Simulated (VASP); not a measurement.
# SnAs (Fm-3m) in VASP: further runs

SnAs is run at these levels: PBEsol; tasks: single point, relaxation of cell and atoms.

All numbers are computed with VASP 6.6.1; they aren't measurements. Logs are shortened: lines on timing, memory, paths and dates and some standing lists are left out, and cuts for length are marked.

## 1. The cell of the first run

It takes space group Fm-3m (No. 225, cubic). The conventional cell has a = 5.716 Å, b = 5.716 Å, c = 5.716 Å, α = 90.00°, β = 90.00°, γ = 90.00°. Within 3.8 Å of Sn (site symmetry m-3m) lie 6 As at 2.86 Å. As (site symmetry m-3m) has 6 Sn at 2.86 Å within 3.8 Å.

## 2. Single point, PBEsol

Input file INCAR:

```
SYSTEM = SnAs
ALGO     = Normal         ! electronic algorithm
EDIFF    = 1E-6           ! SCF threshold, eV
ENCUT    = 520            ! plane-wave cutoff, eV
GGA      = PS             ! functional
ISIF     = 2              ! what is computed and relaxed
ISMEAR   = -1             ! smearing method
LASPH    = .TRUE.         ! aspherical terms in the spheres
LCHARG   = .TRUE.         ! write CHGCAR
LELF     = .TRUE.         ! ELF
LREAL    = .FALSE.        ! projectors in reciprocal space
LVHAR    = .TRUE.       
LWAVE    = .FALSE.        ! write WAVECAR
NBANDS   = 16             ! bands
NELM     = 100            ! most SCF steps
PREC     = Accurate       ! precision mode
SIGMA    = 0.1            ! smearing width, eV
```

Input file KPOINTS:

```
k-points
0
G
  10 10 10
  0 0 0
```

Input file POSCAR:

```
SnAs
1.0
    0.0000000000      2.8578807915      2.8578807915
    2.8578807915      0.0000000000      2.8578807915
    2.8578807915      2.8578807915      0.0000000000
Sn As
1 1
Direct
    0.0000000000      0.0000000000      0.0000000000
    0.5000000000      0.5000000000      0.5000000000
```

Potentials or basis: VASP PAW PBE potentials, release 64 (Sn_d, As).

The run is started by

```sh
$ cat potpaw_PBE.64/Sn_d/POTCAR potpaw_PBE.64/As/POTCAR > POTCAR
$ mpirun -np 1 vasp_std > vasp.out
```

OUTCAR:

```text
SYSTEM = SnAs
   EDIFF = 1E-6
   ENCUT = 520
   GGA = PS
   ISIF = 2
   ISMEAR = -1
   LASPH = .TRUE.
   LREAL = .FALSE.
   NELM = 100
   PREC = Accurate

 ion  position               nearest neighbor table
   1  0.000  0.000  0.000-   2 2.86   2 2.86   2 2.86   2 2.86   2 2.86   2 2.86
   2  0.500  0.500  0.500-   1 2.86   1 2.86   1 2.86   1 2.86   1 2.86   1 2.86

  LATTYP: Found a face centered cubic cell.
 ALAT       =     5.7157615830

  Lattice vectors:

 A1 = (   0.0000000000,   2.8578807915,   2.8578807915)
 A2 = (   2.8578807915,   0.0000000000,   2.8578807915)
 A3 = (   2.8578807915,   2.8578807915,   0.0000000000)

Analysis of symmetry for initial positions (statically):
=====================================================================
 Subroutine PRICEL returns:
 Original cell was already a primitive cell.

 Routine SETGRP: Setting up the symmetry group for a
 face centered cubic supercell.

 Subroutine GETGRP returns: Found 48 space group operations
 (whereof 48 operations were pure point group operations)
 out of a pool of 48 trial point group operations.

The static configuration has the point symmetry O_h .

Analysis of symmetry for dynamics (positions and initial velocities):
=====================================================================
 Subroutine PRICEL returns:
 Original cell was already a primitive cell.

 Routine SETGRP: Setting up the symmetry group for a
 face centered cubic supercell.

 Subroutine GETGRP returns: Found 48 space group operations
 (whereof 48 operations were pure point group operations)
 out of a pool of 48 trial point group operations.

The dynamic configuration has the point symmetry O_h .

 Subroutine INISYM returns: Found 48 space group operations
 (whereof 48 operations are pure point group operations),
 and found     1 'primitive' translations

----------------------------------------------------------------------------------------

                                     Primitive cell

  volume of cell :      46.6834

  direct lattice vectors                    reciprocal lattice vectors
     0.000000000  2.857880791  2.857880791    -0.174954813  0.174954813  0.174954813
     2.857880791  0.000000000  2.857880791     0.174954813 -0.174954813  0.174954813
     2.857880791  2.857880791  0.000000000     0.174954813  0.174954813 -0.174954813

  length of vectors
     4.041653775  4.041653775  4.041653775     0.303030625  0.303030625  0.303030625

  position of ions in fractional coordinates (direct lattice)
     0.000000000  0.000000000  0.000000000
     0.500000000  0.500000000  0.500000000

  ion indices of the primitive-cell ions
   primitive index   ion index
                 1           1
                 2           2

----------------------------------------------------------------------------------------

 KPOINTS: k-points

Automatic generation of k-mesh.
 Grid dimensions read from file:
 generate k-points for:   10   10   10

 Generating k-lattice:

  Cartesian coordinates                     Fractional coordinates (reciprocal lattice)
    -0.017495481  0.017495481  0.017495481     0.100000000  0.000000000  0.000000000
     0.017495481 -0.017495481  0.017495481     0.000000000  0.100000000  0.000000000
     0.017495481  0.017495481 -0.017495481     0.000000000  0.000000000  0.100000000

  Length of vectors
     0.030303063  0.030303063  0.030303063

  Shift w.r.t. Gamma in fractional coordinates (k-lattice)
     0.000000000  0.000000000  0.000000000

 Subroutine IBZKPT returns following result:
 ===========================================

 Found     47 irreducible k-points:

 Following reciprocal coordinates:
            Coordinates               Weight
  0.000000  0.000000  0.000000      1.000000
  0.100000  0.000000  0.000000      8.000000
  0.200000  0.000000  0.000000      8.000000
  0.300000  0.000000  0.000000      8.000000
  0.400000  0.000000  0.000000      8.000000
  0.500000  0.000000  0.000000      4.000000
[... 16 lines left out ...]
  0.300000  0.300000  0.000000      6.000000
  0.400000  0.300000  0.000000     24.000000
 [... further k-points ...]
   k-points           NKPTS =     47   k-points in BZ     NKDIM =     47   number of bands    NBANDS=     16
   number of dos      NEDOS =    301   number of ions     NIONS =      2
   total plane-waves  NPLWV =  27000
   dimension x,y,z NGX =    30 NGY =   30 NGZ =   30
   dimension x,y,z NGXF=    60 NGYF=   60 NGZF=   60
   ions per type =               1   1
   NGX,Y,Z   is equivalent  to a cutoff of  12.34, 12.34, 12.34 a.u.
   NGXF,Y,Z  is equivalent  to a cutoff of  24.68, 24.68, 24.68 a.u.
 SYSTEM =  SnAs
   PREC   = accura    normal or accurate (medium, high low for compatibility)
   ISTART =      0    job   : 0-new  1-cont  2-samecut
   ICHARG =      2    charge: 1-file 2-atom 10-const
   ISPIN  =      1    spin polarized calculation?
   LNONCOLLINEAR =      F non collinear calculations
   LSORBIT =      F    spin-orbit coupling
   LASPH  =      T    aspherical Exc in radial PAW
   ENCUT  =  520.0 eV  38.22 Ry    6.18 a.u.   7.51  7.51  7.51*2*pi/ulx,y,z
   NELM   =    100;   NELMIN=  2; NELMDL= -5     # of ELM steps
   EDIFF  = 0.1E-05   stopping-criterion for ELM
   LREAL  =      F    real-space projection
   EDIFFG = 0.1E-04   stopping-criterion for IOM
   NSW    =      0    number of steps for IOM
   IBRION =     -1    ionic relax: 0-MD 1-quasi-New 2-CG
   NFREE  =      0    steps in history (QN), initial steepest desc. (CG)
   ISIF   =      2    stress and relaxation
   ISYM   =      2    0-nonsym 1-usesym 2-fastsym
   POTIM  = 0.5000    time-step for ionic-motion
   TEBEG  =    0.0;   TEEND  =   0.0 temperature during run
   PSTRESS=    0.0 pullay stress
   NELECT =      19.0000    total number of electrons
   NUPDOWN=      -1.0000    fix difference up-down
   EMIN   =  10.00;   EMAX   =-10.00  energy-range for DOS
   EFERMI =   0.00;   METHOD = LEGACY
   ISMEAR =    -1;   SIGMA  =   0.10  broadening in eV -4-tet -1-fermi 0-gaus
   EFERMI_NEDOS =   21; number of points for ismear=-14 and -15
   IALGO  =     38    algorithm
   IMIX   =      4    mixing-type and parameters
     AMIX     =   0.40;   BMIX     =  1.00
     AMIX_MAG =   1.60;   BMIX_MAG =  1.00
  volume/ion in A,a.u.               =      23.34       157.52
  Fermi-wavevector in a.u.,A,eV,Ry     =   1.213217  2.292648 20.026363  1.471896
  Thomas-Fermi vector in A             =   2.348676
   LORBIT       =      0    0 simple, 1 ext, 2 COOP (PROOUT), +10 PAW based schemes
   GGA     = PS    functional components
   LHFCALC =     F    Hartree Fock is set to
   AEXX    =    0.0000 exact exchange contribution
   IVDW    =     0    specifies the selected vdW correction
   LEPSILON=     F    determine dielectric tensor
   LRPA    =     F    only Hartree local field effects (RPA)
 non-spin polarized calculation
  energy-cutoff  :      520.00
  volume of cell :       46.68
 maximum number of plane-waves:      1279
   NGX = 15   NGY = 15   NGZ = 15

 number of electron      18.9999990 magnetization

 Free energy of the ion-electron system (eV)
  ---------------------------------------------------
  ext. energy  EPLUGINS =         0.00000000
  ---------------------------------------------------
  free energy    TOTEN  =        -9.54607808 eV

  energy without entropy =       -9.52112508  energy(sigma->0) =       -9.53360158

 E-fermi :   7.0231     XC(G=0): -10.4817

 val. band max:        6.8389041700   @ k =  -0.4000   0.3000   0.1000
 cond. band min:       7.0536292087   @ k =  -0.3000   0.5000   0.2000
 fundamental gap:      0.2147250388
 Fermi energy:         7.0230965871

 k-point     1 :       0.0000    0.0000    0.0000
  band No.  band energies     occupation
      1     -14.5001      2.00000
      2     -14.5001      2.00000
      3     -14.4891      2.00000
      4     -14.4891      2.00000
      5     -14.4891      2.00000
      6      -6.2553      2.00000
[... 8 lines left out ...]
     15      12.9609      0.00000
     16      12.9609      0.00000

 k-point     2 :       0.1000    0.0000    0.0000
  band No.  band energies     occupation
      1     -14.5012      2.00000
      2     -14.5012      2.00000
      3     -14.4888      2.00000
      4     -14.4873      2.00000
      5     -14.4873      2.00000
      6      -6.1347      2.00000
[... 8 lines left out ...]
     15      13.2590      0.00000
     16      13.2590      0.00000

 k-point     3 :       0.2000    0.0000    0.0000
  band No.  band energies     occupation
      1     -14.5047      2.00000
      2     -14.5047      2.00000
      3     -14.4879      2.00000
      4     -14.4817      2.00000
      5     -14.4817      2.00000
      6      -5.7793      2.00000
[... 8 lines left out ...]
     15      13.9946      0.00000
     16      13.9946      0.00000

 k-point     4 :       0.3000    0.0000    0.0000
  band No.  band energies     occupation
      1     -14.5096      2.00000
      2     -14.5096      2.00000
      3     -14.4869      2.00000
      4     -14.4744      2.00000
      5     -14.4744      2.00000
      6      -5.2163      2.00000
[... 8 lines left out ...]
     15      15.1361      0.00000
     16      15.1361      0.00000

 k-point     5 :       0.4000    0.0000    0.0000
  band No.  band energies     occupation
      1     -14.5136      2.00000
      2     -14.5136      2.00000
      3     -14.4862      2.00000
      4     -14.4683      2.00000
      5     -14.4683      2.00000
      6      -4.5424      2.00000
[... 8 lines left out ...]
     15      16.6131      0.00000
     16      16.6131      0.00000

 k-point     6 :       0.5000    0.0000    0.0000
  band No.  band energies     occupation
      1     -14.5152      2.00000
      2     -14.5152      2.00000
      3     -14.4859      2.00000
      4     -14.4659      2.00000
      5     -14.4659      2.00000
      6      -4.1467      2.00000
[... 8 lines left out ...]
     15      17.9260      0.00000
     16      17.9260      0.00000
[... 267 lines left out ...]
 k-point    21 :      -0.3000    0.2000    0.0000
  band No.  band energies     occupation
      1     -14.5165      2.00000
      2     -14.5100      2.00000
      3     -14.4814      2.00000
      4     -14.4715      2.00000
      5     -14.4709      2.00000
      6      -4.4061      2.00000
[... 8 lines left out ...]
     15      15.0989      0.00000
     16      17.2542      0.00000

 k-point    22 :      -0.2000    0.2000    0.0000
  band No.  band energies     occupation
      1     -14.5100      2.00000
      2     -14.5099      2.00000
      3     -14.4850      2.00000
      4     -14.4768      2.00000
      5     -14.4722      2.00000
      6      -5.0273      2.00000
[... 8 lines left out ...]
     15      14.4391      0.00000
     16      17.4705      0.00000

 k-point    23 :       0.3000    0.3000    0.0000
  band No.  band energies     occupation
      1     -14.5310      2.00000
      2     -14.4980      2.00000
      3     -14.4907      2.00000
      4     -14.4673      2.00000
      5     -14.4673      2.00000
      6      -4.8736      2.00000
[... 8 lines left out ...]
     15      17.1066      0.00000
     16      17.9655      0.00000

 k-point    24 :       0.4000    0.3000    0.0000
  band No.  band energies     occupation
      1     -14.5370      2.00000
      2     -14.4979      2.00000
      3     -14.4910      2.00000
      4     -14.4636      2.00000
      5     -14.4623      2.00000
      6      -4.3823      2.00000
[... 8 lines left out ...]
     15      18.1887      0.00000
     16      18.7394      0.00000

 [... further k-points ...]

------------------------ aborting loop because EDIFF is reached ----------------------------------------

  FORCE on cell =-STRESS in cart. coord.  units (eV):
  Direction    XX          YY          ZZ          XY          YZ          ZX
  --------------------------------------------------------------------------------------
  -------------------------------------------------------------------------------------
  Total        0.0125161      0.0125161      0.0125161     -0.0000000     -0.0000000      0.0000000
  in kB        0.4295550      0.4295550      0.4295550     -0.0000000     -0.0000000      0.0000000
  external PRESSURE =       0.4295550 kB  Pullay stress =       0.0000000 kB

 VOLUME and BASIS-vectors are now :
 -----------------------------------------------------------------------------
  energy-cutoff  :      520.00
  volume of cell :       46.68
      direct lattice vectors                 reciprocal lattice vectors
     0.000000000  2.857880791  2.857880791    -0.174954813  0.174954813  0.174954813
     2.857880791  0.000000000  2.857880791     0.174954813 -0.174954813  0.174954813
     2.857880791  2.857880791  0.000000000     0.174954813  0.174954813 -0.174954813

 POSITION                                       TOTAL-FORCE (eV/Angst)
 -----------------------------------------------------------------------------------
      0.00000      0.00000      0.00000         0.000000     -0.000000     -0.000000
      2.85788      2.85788      2.85788         0.000000      0.000000      0.000000
 -----------------------------------------------------------------------------------
    total drift:                               -0.000000      0.000000      0.000000

  FREE ENERGIE OF THE ION-ELECTRON SYSTEM (eV)
  ---------------------------------------------------
  free  energy   TOTEN  =        -9.5460780837 eV

  energy  without entropy=       -9.5211250763  energy(sigma->0) =       -9.53360158
```

Run time: 36 s. Hardware: 1 thread of Oxide Virtual Turin-like, shared host; peak memory 0.15 GiB.

Results:

```
Free energy : -9.5461 eV
Pressure    : 0.0 GPa
```

Caveat: the PAW data sets were made with another functional, which shifts forces and pressure a little; spin-orbit coupling is left out, which moves the levels of the heavy elements.

## 3. Relaxation of cell and atoms, PBEsol

This run uses another cell than the first one, of 22.92 Å³/atom, 0.982 times its volume.

Input file INCAR:

```
PREC = Accurate ; ENCUT = 600
EDIFF = 1E-7 ; ISMEAR = -1
SIGMA = 0.1 ; LREAL = F
LASPH = T ; NELM = 100
ALGO = Normal ; ISIF = 3
LWAVE = F ; LCHARG = F
GGA = PS ; IBRION = 2
NSW = 100 ; EDIFFG = -0.002
```

Input file KPOINTS:

```
Automatic mesh
0
Gamma
  10 10 10
```

Input file POSCAR:

```
SnAs
1.0
    0.0000000000      2.8405000000      2.8405000000
    2.8405000000      0.0000000000      2.8405000000
    2.8405000000      2.8405000000      0.0000000000
Sn As
1 1
Direct
    0.0000000000      0.0000000000      0.0000000000
    0.5000000000      0.5000000000      0.5000000000
```

Potentials or basis: VASP PAW PBE potentials, release 64 (Sn_d, As).

The run is started by

```sh
$ cat potpaw_PBE.64/Sn_d/POTCAR potpaw_PBE.64/As/POTCAR > POTCAR
$ mpirun -np 1 vasp_std > vasp.out
```

It took 2 min on 1 thread of Oxide Virtual Turin-like, shared host; peak memory 0.18 GiB.

Results (log left out):

```yaml
Free_energy: -9.5463 eV
Relaxed_volume: 23.37 Å³/atom
Relaxed_cell: a = 4.043 Å, b = 4.043 Å, c = 4.043 Å, α = 60.00°, β = 60.00°, γ = 60.00°
Space_group_after_relaxing_to_0.05_Å: Fm-3m (No. 225)
Energy_gained_by_relaxing: 2.1 meV/atom
Ionic_steps: 16
Pressure_after_relaxing: 0.0 GPa
```

Step by step:
| step | energy change (eV) | largest force (eV/Å) | pressure (GPa) | volume (Å³) |
| --- | --- | --- | --- | --- |
| 1 | 0.0000 | 0.0000 | 1.49 | 45.84 |
| 2 | -0.0028 | 0.0000 | -0.78 | 47.26 |
| 3 | -0.0041 | 0.0000 | -0.02 | 46.74 |
| 4 | -0.0041 | 0.0000 | 0.03 | 46.72 |
| 5 | -0.0041 | 0.0000 | 0.03 | 46.72 |
| 6 | -0.0041 | 0.0000 | 0.04 | 46.73 |
| 7 | -0.0041 | 0.0000 | 0.02 | 46.73 |
| 8 | -0.0041 | 0.0000 | 0.02 | 46.73 |
| 9 | -0.0041 | 0.0000 | 0.02 | 46.73 |
| 10 | -0.0041 | 0.0000 | 0.02 | 46.73 |
| 11 | -0.0041 | 0.0000 | 0.03 | 46.73 |
| 12 | -0.0041 | 0.0000 | 0.03 | 46.73 |
| 13 | -0.0041 | 0.0000 | 0.03 | 46.73 |
| 14 | -0.0041 | 0.0000 | 0.03 | 46.73 |
| 15 | -0.0041 | 0.0000 | 0.01 | 46.73 |
| 16 | -0.0041 | 0.0000 | 0.01 | 46.74 |

Final structure:
```yaml
crystal:
  lattice:
    - [0.00000, 2.85894, 2.85894]
    - [2.85894, 0.00000, 2.85894]
    - [2.85894, 2.85894, 0.00000]
  atoms:
    - { symbol: Sn, position: [0.00000, 0.00000, 0.00000] }
    - { symbol: As, position: [0.50000, 0.50000, 0.50000] }
```

Levels at points of the mesh, in eV from the Fermi level:
| k point | band 5 | band 6 | band 7 | band 8 | band 9 | band 10 | band 11 | band 12 | band 13 |
| --- | --- | --- | --- | --- | --- | --- | --- | --- | --- |
| (0.00, 0.00, 0.00) | -21.51 | -13.27 | -2.72 | -1.15 | -1.15 | -1.15 | 5.42 | 5.42 | 5.42 |
| (0.50, 0.00, 0.00) | -21.49 | -11.16 | -8.58 | -0.67 | -0.67 | 0.78 | 1.29 | 1.29 | 2.33 |
| (0.50, 0.50, 0.00) | -21.48 | -10.60 | -5.92 | -5.61 | -3.37 | -3.37 | 2.61 | 7.49 | 7.49 |

Caveat: the PAW data sets were made with another functional, which shifts forces and pressure a little; spin-orbit coupling is left out, which moves the levels of the heavy elements.
